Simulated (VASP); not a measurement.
# CoOs (P-6m2) in VASP: notebook

The runs below take CoOs through single point, with PBEsol.

Everything below comes from runs of VASP 6.6.1. Logs are shortened: lines on timing, memory, paths and dates and some standing lists are left out, and cuts for length are marked.

### Step 1. The cell of the first run

Symmetry: P-6m2, No. 187, hexagonal system. Conventional cell: a = 2.878 Å, b = 2.878 Å, c = 4.434 Å, α = 90.00°, β = 90.00°, γ = 120.00°. Co (site symmetry -6m2) has 6 Os at 2.77 Å and 6 Co at 2.88 Å within 3.7 Å. Os (site symmetry -6m2) has 6 Co at 2.77 Å and 6 Os at 2.88 Å within 3.7 Å.

### Step 2. Single point, PBEsol (15.90 Å³/atom)

The input, INCAR:

```
PREC = Accurate
ENCUT = 520
EDIFF = 1E-6
ISMEAR = -1
SIGMA = 0.1
LREAL = F
LASPH = T
NELM = 100
ALGO = Normal
ISIF = 2
LWAVE = F
LCHARG = F
GGA = PS
NBANDS = 16
```

The input, KPOINTS:

```
Automatic mesh
0
Gamma
  14 14 8
```

The input, POSCAR:

```
CoOs
1.0
    2.8775425513      0.0000000000      0.0000000000
   -1.4387712756      2.4920249499      0.0000000000
    0.0000000000      0.0000000000      4.4344266022
Co Os
1 1
Direct
    0.6666666667      0.3333333333      0.5000000000
    0.3333333333      0.6666666667      0.0000000000
```

Potentials or basis: VASP PAW PBE potentials, release 64 (Co, Os).

On the command line:

```
$ cat potpaw_PBE.64/Co/POTCAR potpaw_PBE.64/Os/POTCAR > POTCAR
$ mpirun -np 1 vasp_std > vasp.out
```

OUTCAR:

```text
PREC = Accurate
   ENCUT = 520
   EDIFF = 1E-6
   ISMEAR = -1
   LREAL = F
   LASPH = T
   NELM = 100
   ISIF = 2
   GGA = PS

 ion  position               nearest neighbor table
   1  0.667  0.333  0.500-   2 2.77   2 2.77   2 2.77   2 2.77   2 2.77   2 2.77
   2  0.333  0.667  0.000-   1 2.77   1 2.77   1 2.77   1 2.77   1 2.77   1 2.77

  LATTYP: Found a hexagonal cell.
 ALAT       =     2.8775425513
 C/A-ratio  =     1.5410464044

  Lattice vectors:

 A1 = (   2.8775425513,   0.0000000000,   0.0000000000)
 A2 = (  -1.4387712756,   2.4920249499,   0.0000000000)
 A3 = (   0.0000000000,   0.0000000000,   4.4344266022)

Analysis of symmetry for initial positions (statically):
=====================================================================
 Subroutine PRICEL returns:
 Original cell was already a primitive cell.

 Routine SETGRP: Setting up the symmetry group for a
 hexagonal supercell.

 Subroutine GETGRP returns: Found 12 space group operations
 (whereof 12 operations were pure point group operations)
 out of a pool of 24 trial point group operations.

The static configuration has the point symmetry D_3h.

Analysis of symmetry for dynamics (positions and initial velocities):
=====================================================================
 Subroutine PRICEL returns:
 Original cell was already a primitive cell.

 Routine SETGRP: Setting up the symmetry group for a
 hexagonal supercell.

 Subroutine GETGRP returns: Found 12 space group operations
 (whereof 12 operations were pure point group operations)
 out of a pool of 24 trial point group operations.

The dynamic configuration has the point symmetry D_3h.

 Subroutine INISYM returns: Found 12 space group operations
 (whereof 12 operations are pure point group operations),
 and found     1 'primitive' translations

----------------------------------------------------------------------------------------

                                     Primitive cell

  volume of cell :      31.7989

  direct lattice vectors                    reciprocal lattice vectors
     2.877542551  0.000000000  0.000000000     0.347518753  0.200640046  0.000000000
    -1.438771276  2.492024950  0.000000000     0.000000000  0.401280092  0.000000000
     0.000000000  0.000000000  4.434426602     0.000000000  0.000000000  0.225508299

  length of vectors
     2.877542551  2.877542551  4.434426602     0.401280092  0.401280092  0.225508299

  position of ions in fractional coordinates (direct lattice)
     0.666666667  0.333333333  0.500000000
     0.333333333  0.666666667  0.000000000

  ion indices of the primitive-cell ions
   primitive index   ion index
                 1           1
                 2           2

----------------------------------------------------------------------------------------

 KPOINTS: Automatic mesh

Automatic generation of k-mesh.
 Grid dimensions read from file:
 generate k-points for:   14   14    8

 Generating k-lattice:

  Cartesian coordinates                     Fractional coordinates (reciprocal lattice)
     0.024822768  0.014331432  0.000000000     0.071428571 -0.000000000  0.000000000
     0.000000000  0.028662864  0.000000000     0.000000000  0.071428571  0.000000000
     0.000000000  0.000000000  0.028188537     0.000000000  0.000000000  0.125000000

  Length of vectors
     0.028662864  0.028662864  0.028188537

  Shift w.r.t. Gamma in fractional coordinates (k-lattice)
     0.000000000  0.000000000  0.000000000

 Subroutine IBZKPT returns following result:
 ===========================================

 Found    120 irreducible k-points:

 Following reciprocal coordinates:
            Coordinates               Weight
  0.000000  0.000000  0.000000      1.000000
  0.071429  0.000000  0.000000      6.000000
  0.142857  0.000000  0.000000      6.000000
  0.214286  0.000000  0.000000      6.000000
  0.285714  0.000000  0.000000      6.000000
  0.357143  0.000000  0.000000      6.000000
[... 16 lines left out ...]
  0.285714  0.285714  0.000000      6.000000
  0.357143  0.285714  0.000000      6.000000
 [... further k-points ...]
   k-points           NKPTS =    120   k-points in BZ     NKDIM =    120   number of bands    NBANDS=     16
   number of dos      NEDOS =    301   number of ions     NIONS =      2
   total plane-waves  NPLWV =  20736
   dimension x,y,z NGX =    24 NGY =   24 NGZ =   36
   dimension x,y,z NGXF=    48 NGYF=   48 NGZF=   72
   ions per type =               1   1
   NGX,Y,Z   is equivalent  to a cutoff of  13.87, 13.87, 13.50 a.u.
   NGXF,Y,Z  is equivalent  to a cutoff of  27.73, 27.73, 26.99 a.u.
 SYSTEM =  unknown system
   PREC   = accura    normal or accurate (medium, high low for compatibility)
   ISTART =      0    job   : 0-new  1-cont  2-samecut
   ICHARG =      2    charge: 1-file 2-atom 10-const
   ISPIN  =      1    spin polarized calculation?
   LNONCOLLINEAR =      F non collinear calculations
   LSORBIT =      F    spin-orbit coupling
   LASPH  =      T    aspherical Exc in radial PAW
   ENCUT  =  520.0 eV  38.22 Ry    6.18 a.u.   5.35  5.35  8.25*2*pi/ulx,y,z
   NELM   =    100;   NELMIN=  2; NELMDL= -5     # of ELM steps
   EDIFF  = 0.1E-05   stopping-criterion for ELM
   LREAL  =      F    real-space projection
   EDIFFG = 0.1E-04   stopping-criterion for IOM
   NSW    =      0    number of steps for IOM
   IBRION =     -1    ionic relax: 0-MD 1-quasi-New 2-CG
   NFREE  =      0    steps in history (QN), initial steepest desc. (CG)
   ISIF   =      2    stress and relaxation
   ISYM   =      2    0-nonsym 1-usesym 2-fastsym
   POTIM  = 0.5000    time-step for ionic-motion
   TEBEG  =    0.0;   TEEND  =   0.0 temperature during run
   PSTRESS=    0.0 pullay stress
   NELECT =      17.0000    total number of electrons
   NUPDOWN=      -1.0000    fix difference up-down
   EMIN   =  10.00;   EMAX   =-10.00  energy-range for DOS
   EFERMI =   0.00;   METHOD = LEGACY
   ISMEAR =    -1;   SIGMA  =   0.10  broadening in eV -4-tet -1-fermi 0-gaus
   EFERMI_NEDOS =   21; number of points for ismear=-14 and -15
   IALGO  =     38    algorithm
   IMIX   =      4    mixing-type and parameters
     AMIX     =   0.40;   BMIX     =  1.00
     AMIX_MAG =   1.60;   BMIX_MAG =  1.00
  volume/ion in A,a.u.               =      15.90       107.29
  Fermi-wavevector in a.u.,A,eV,Ry     =   1.328681  2.510842 24.019619  1.765392
  Thomas-Fermi vector in A             =   2.457900
   LORBIT       =      0    0 simple, 1 ext, 2 COOP (PROOUT), +10 PAW based schemes
   GGA     = PS    functional components
   LHFCALC =     F    Hartree Fock is set to
   AEXX    =    0.0000 exact exchange contribution
   IVDW    =     0    specifies the selected vdW correction
   LEPSILON=     F    determine dielectric tensor
   LRPA    =     F    only Hartree local field effects (RPA)
 non-spin polarized calculation
  energy-cutoff  :      520.00
  volume of cell :       31.80
 maximum number of plane-waves:       881
 NGX is ok and might be reduce to    24
   NGX = 11   NGY = 11   NGZ = 17

 number of electron      17.0000004 magnetization

 Free energy of the ion-electron system (eV)
  ---------------------------------------------------
  ext. energy  EPLUGINS =         0.00000000
  ---------------------------------------------------
  free energy    TOTEN  =       -18.23789483 eV

  energy without entropy =      -18.10622327  energy(sigma->0) =      -18.17205905

 E-fermi :   6.2818     XC(G=0): -12.5045

 val. band max:        6.2751084390   @ k =   0.5000   0.0000   0.2500
 cond. band min:       6.2847944280   @ k =   0.4286   0.0714   0.0000
 fundamental gap:      0.0096859890
 Fermi energy:         6.2817602824

 k-point     1 :       0.0000    0.0000    0.0000
  band No.  band energies     occupation
      1      -2.0085      2.00000
      2       1.5315      2.00000
      3       4.4078      2.00000
      4       4.4078      2.00000
      5       4.9782      2.00000
      6       5.2506      1.99993
[... 8 lines left out ...]
     15      24.7638      0.00000
     16      24.7638      0.00000

 k-point     2 :       0.0714    0.0000    0.0000
  band No.  band energies     occupation
      1      -1.8445      2.00000
      2       1.6452      2.00000
      3       4.2357      2.00000
      4       4.5445      2.00000
      5       5.0674      1.99999
      6       5.1643      1.99997
[... 8 lines left out ...]
     15      23.2005      0.00000
     16      23.7982      0.00000

 k-point     3 :       0.1429    0.0000    0.0000
  band No.  band energies     occupation
      1      -1.3715      2.00000
      2       1.9534      2.00000
      3       3.8921      2.00000
      4       4.6638      2.00000
      5       4.9361      2.00000
      6       5.0628      1.99999
[... 8 lines left out ...]
     15      22.2753      0.00000
     16      22.7314      0.00000

 k-point     4 :       0.2143    0.0000    0.0000
  band No.  band energies     occupation
      1      -0.6529      2.00000
      2       2.3030      2.00000
      3       3.6403      2.00000
      4       3.9170      2.00000
      5       4.8789      2.00000
      6       5.0251      1.99999
[... 8 lines left out ...]
     15      20.7949      0.00000
     16      23.4238      0.00000
[... 324 lines left out ...]
 k-point    22 :       0.3571    0.2143    0.0000
  band No.  band energies     occupation
      1       2.1978      2.00000
      2       2.6437      2.00000
      3       3.0715      2.00000
      4       3.7344      2.00000
      5       3.9878      2.00000
      6       4.8765      2.00000
[... 8 lines left out ...]
     15      16.2378      0.00000
     16      18.5804      0.00000

 k-point    23 :       0.2857    0.2857    0.0000
  band No.  band energies     occupation
      1       2.6138      2.00000
      2       2.7133      2.00000
      3       3.0271      2.00000
      4       3.4710      2.00000
      5       3.8899      2.00000
      6       4.8626      2.00000
[... 8 lines left out ...]
     15      16.5484      0.00000
     16      19.2581      0.00000

 k-point    24 :       0.3571    0.2857    0.0000
  band No.  band energies     occupation
      1       2.7199      2.00000
      2       2.7219      2.00000
      3       3.1742      2.00000
      4       3.4919      2.00000
      5       3.8099      2.00000
      6       4.8323      2.00000
[... 8 lines left out ...]
     15      17.4208      0.00000
     16      18.4154      0.00000

 [... further k-points ...]

------------------------ aborting loop because EDIFF is reached ----------------------------------------

  FORCE on cell =-STRESS in cart. coord.  units (eV):
  Direction    XX          YY          ZZ          XY          YZ          ZX
  --------------------------------------------------------------------------------------
  -------------------------------------------------------------------------------------
  Total       -9.9713729     -9.9713729     -9.6582304     -0.0000000      0.0000000      0.0000000
  in kB     -502.4049721   -502.4049721   -486.6273719     -0.0000000      0.0000000      0.0000000
  external PRESSURE =    -497.1457720 kB  Pullay stress =       0.0000000 kB

 VOLUME and BASIS-vectors are now :
 -----------------------------------------------------------------------------
  energy-cutoff  :      520.00
  volume of cell :       31.80
      direct lattice vectors                 reciprocal lattice vectors
     2.877542551  0.000000000  0.000000000     0.347518753  0.200640046  0.000000000
    -1.438771276  2.492024950  0.000000000     0.000000000  0.401280092  0.000000000
     0.000000000  0.000000000  4.434426602     0.000000000  0.000000000  0.225508299

 POSITION                                       TOTAL-FORCE (eV/Angst)
 -----------------------------------------------------------------------------------
      1.43877      0.83067      2.21721        -0.000000      0.000000      0.000000
     -0.00000      1.66135      0.00000         0.000000      0.000000      0.000000
 -----------------------------------------------------------------------------------
    total drift:                               -0.000000      0.000000      0.000000

  FREE ENERGIE OF THE ION-ELECTRON SYSTEM (eV)
  ---------------------------------------------------
  free  energy   TOTEN  =       -18.2378948273 eV

  energy  without entropy=      -18.1062232662  energy(sigma->0) =      -18.17205905
```

It took 52 s on 1 thread of Intel Xeon Platinum 8488C (Sapphire Rapids), shared host; peak memory 0.21 GiB.

Results:

```yaml
Free_energy: -18.2379 eV
Pressure: -49.7 GPa
Band_gap_on_the_k_mesh: zero (an odd number of electrons rules out a gap without spin polarisation)
```

Levels at points of the mesh, in eV from the Fermi level:
| k point | band 5 | band 6 | band 7 | band 8 | band 9 | band 10 | band 11 | band 12 |
| --- | --- | --- | --- | --- | --- | --- | --- | --- |
| (0.00, 0.00, 0.00) | -1.30 | -1.03 | -1.03 | -1.01 | -1.01 | 0.53 | 0.78 | 0.78 |
| (0.50, 0.00, 0.00) | -1.84 | -1.31 | -0.99 | -0.04 | 0.92 | 1.49 | 1.99 | 4.41 |
| (0.00, 0.00, 0.50) | -2.13 | -1.55 | -1.37 | -1.37 | -0.27 | -0.27 | 0.70 | 0.70 |
| (0.50, 0.00, 0.50) | -0.91 | -0.61 | -0.39 | 0.04 | 0.18 | 1.53 | 1.99 | 2.01 |

Caveat: the cell stands under tension; the PAW data sets were made with another functional, which shifts forces and pressure a little; spin-orbit coupling is left out, which moves the levels of the heavy elements; the run has no spin polarisation. Spin polarisation is off, so any magnetic state and its effect on volume and gap are missing.

### Step 3. Single point, PBEsol, collinear spin, ferromagnetic start (8.39 Å³/atom)

This run uses another cell than the first one, of 8.39 Å³/atom.

The input, INCAR:

```
PREC = Accurate ; ENCUT = 520
EDIFF = 1E-6 ; ISMEAR = -1
SIGMA = 0.1 ; LREAL = False
LASPH = True ; NELM = 150
ALGO = Normal ; ISIF = 2
LWAVE = False ; LCHARG = False
ISPIN = 2 ; MAGMOM = 2 0
LORBIT = 11 ; LMAXMIX = 4
GGA = PS ; NBANDS = 20
```

KPOINTS is that of step 2.

The input, POSCAR:

```
CoOs
1.0
    2.3257680239      0.0000000000      0.0000000000
   -1.1628840119      2.0141741920      0.0000000000
    0.0000000000      0.0000000000      3.5841164506
Co Os
1 1
Direct
    0.6666666667      0.3333333333      0.5000000000
    0.3333333333      0.6666666667      0.0000000000
```

Potentials or basis: VASP PAW PBE potentials, release 64 (Co, Os).

On the command line:

```
$ cat potpaw_PBE.64/Co/POTCAR potpaw_PBE.64/Os/POTCAR > POTCAR
$ mpirun -np 1 vasp_std > vasp.out
```

Wall time 61 s (1 thread of Intel Xeon Platinum 8488C (Sapphire Rapids), shared host); peak memory 0.19 GiB.

The run converged. Its results:

| Property | Result |
| --- | --- |
| Free energy | -14.5293 eV |
| Pressure | 313.1 GPa |
| Net moment | 0.00 μB per cell |

Stress tensor (GPa, compression positive):
```
317.72   0.00   0.00
  0.00 317.72   0.00
  0.00   0.00 303.99
```

Levels at points of the mesh, in eV from the Fermi level:
Spin up:
```
           k point  band 6  band 7  band 8  band 9  band 10  band 11
(0.00, 0.00, 0.00)   -2.86   -2.86   -2.78   -2.78     0.76     2.14
(0.50, 0.00, 0.00)   -3.22   -2.54   -0.16    2.62     3.92     5.62
(0.00, 0.00, 0.50)   -3.94   -3.80   -3.80   -0.74    -0.74     2.13
(0.50, 0.00, 0.50)   -1.59   -1.38    0.00    1.01     2.28     4.86
```
Spin down:
| k point | band 6 | band 7 | band 8 | band 9 | band 10 | band 11 |
| --- | --- | --- | --- | --- | --- | --- |
| (0.00, 0.00, 0.00) | -2.86 | -2.86 | -2.78 | -2.78 | 0.76 | 2.14 |
| (0.50, 0.00, 0.00) | -3.22 | -2.54 | -0.16 | 2.63 | 3.92 | 5.62 |
| (0.00, 0.00, 0.50) | -3.94 | -3.80 | -3.80 | -0.74 | -0.74 | 2.13 |
| (0.50, 0.00, 0.50) | -1.59 | -1.38 | 0.00 | 1.01 | 2.28 | 4.86 |

Caveat: the cell stands under pressure; the PAW data sets were made with another functional, which shifts forces and pressure a little; spin-orbit coupling is left out, which moves the levels of the heavy elements.

### Step 4. Single point, PBEsol, collinear spin, ferromagnetic start (9.41 Å³/atom)

This run uses another cell than the first one, of 9.41 Å³/atom.

The input, INCAR:

```
  PREC = Accurate
  ENCUT = 520
  EDIFF = 1E-6
  ISMEAR = -1
  SIGMA = 0.1
  LREAL = False
  LASPH = True
  NELM = 150
  ALGO = Normal
  ISIF = 2
  LWAVE = False
  LCHARG = False
  ISPIN = 2
  MAGMOM = 2 0
  LORBIT = 11
  LMAXMIX = 4
  GGA = PS
  NBANDS = 20
```

The input, KPOINTS:

```
regular mesh
0
Gamma
  14 14 8
```

The input, POSCAR:

```
CoOs
1.0
    2.4161783581      0.0000000000      0.0000000000
   -1.2080891790      2.0924718382      0.0000000000
    0.0000000000      0.0000000000      3.7234429711
Co Os
1 1
Direct
    0.6666666667      0.3333333333      0.5000000000
    0.3333333333      0.6666666667      0.0000000000
```

On the command line:

```
$ cat potpaw_PBE.64/Co/POTCAR potpaw_PBE.64/Os/POTCAR > POTCAR
$ mpirun -np 1 vasp_std > vasp.out
```

Wall time 1.7 min (1 thread of Intel Xeon Platinum 8488C (Sapphire Rapids), shared host); peak memory 0.19 GiB.

Results (log left out):

| Quantity | Value |
| --- | --- |
| Free energy | -17.4989 eV |
| Pressure | 166.8 GPa |
| Net moment | 0.00 μB per cell |

Stress tensor (GPa, compression positive):
```
169.44   0.00   0.00
  0.00 169.44   0.00
  0.00   0.00 161.63
```

Levels at points of the mesh, in eV from the Fermi level:
Spin up:
| k point | band 6 | band 7 | band 8 | band 9 | band 10 | band 11 |
| --- | --- | --- | --- | --- | --- | --- |
| (0.00, 0.00, 0.00) | -2.37 | -2.37 | -2.32 | -2.32 | 0.47 | 1.83 |
| (0.50, 0.00, 0.00) | -2.79 | -2.19 | -0.12 | 2.20 | 3.21 | 4.73 |
| (0.00, 0.00, 0.50) | -3.43 | -3.16 | -3.16 | -0.61 | -0.61 | 1.78 |
| (0.50, 0.00, 0.50) | -1.33 | -1.19 | 0.02 | 0.66 | 2.03 | 3.99 |
Spin down:
```
           k point  band 5  band 6  band 7  band 8  band 9  band 10  band 11  band 12
(0.00, 0.00, 0.00)   -2.98   -2.37   -2.37   -2.32   -2.32     0.47     1.83     1.83
(0.50, 0.00, 0.00)   -3.49   -2.79   -2.19   -0.12    2.20     3.21     4.73     8.54
(0.00, 0.00, 0.50)   -4.68   -3.43   -3.17   -3.17   -0.61    -0.61     1.78     1.78
(0.50, 0.00, 0.50)   -2.11   -1.33   -1.19    0.02    0.66     2.03     3.99     4.76
```

Caveat: the cell stands under pressure; the PAW data sets were made with another functional, which shifts forces and pressure a little; spin-orbit coupling is left out, which moves the levels of the heavy elements.
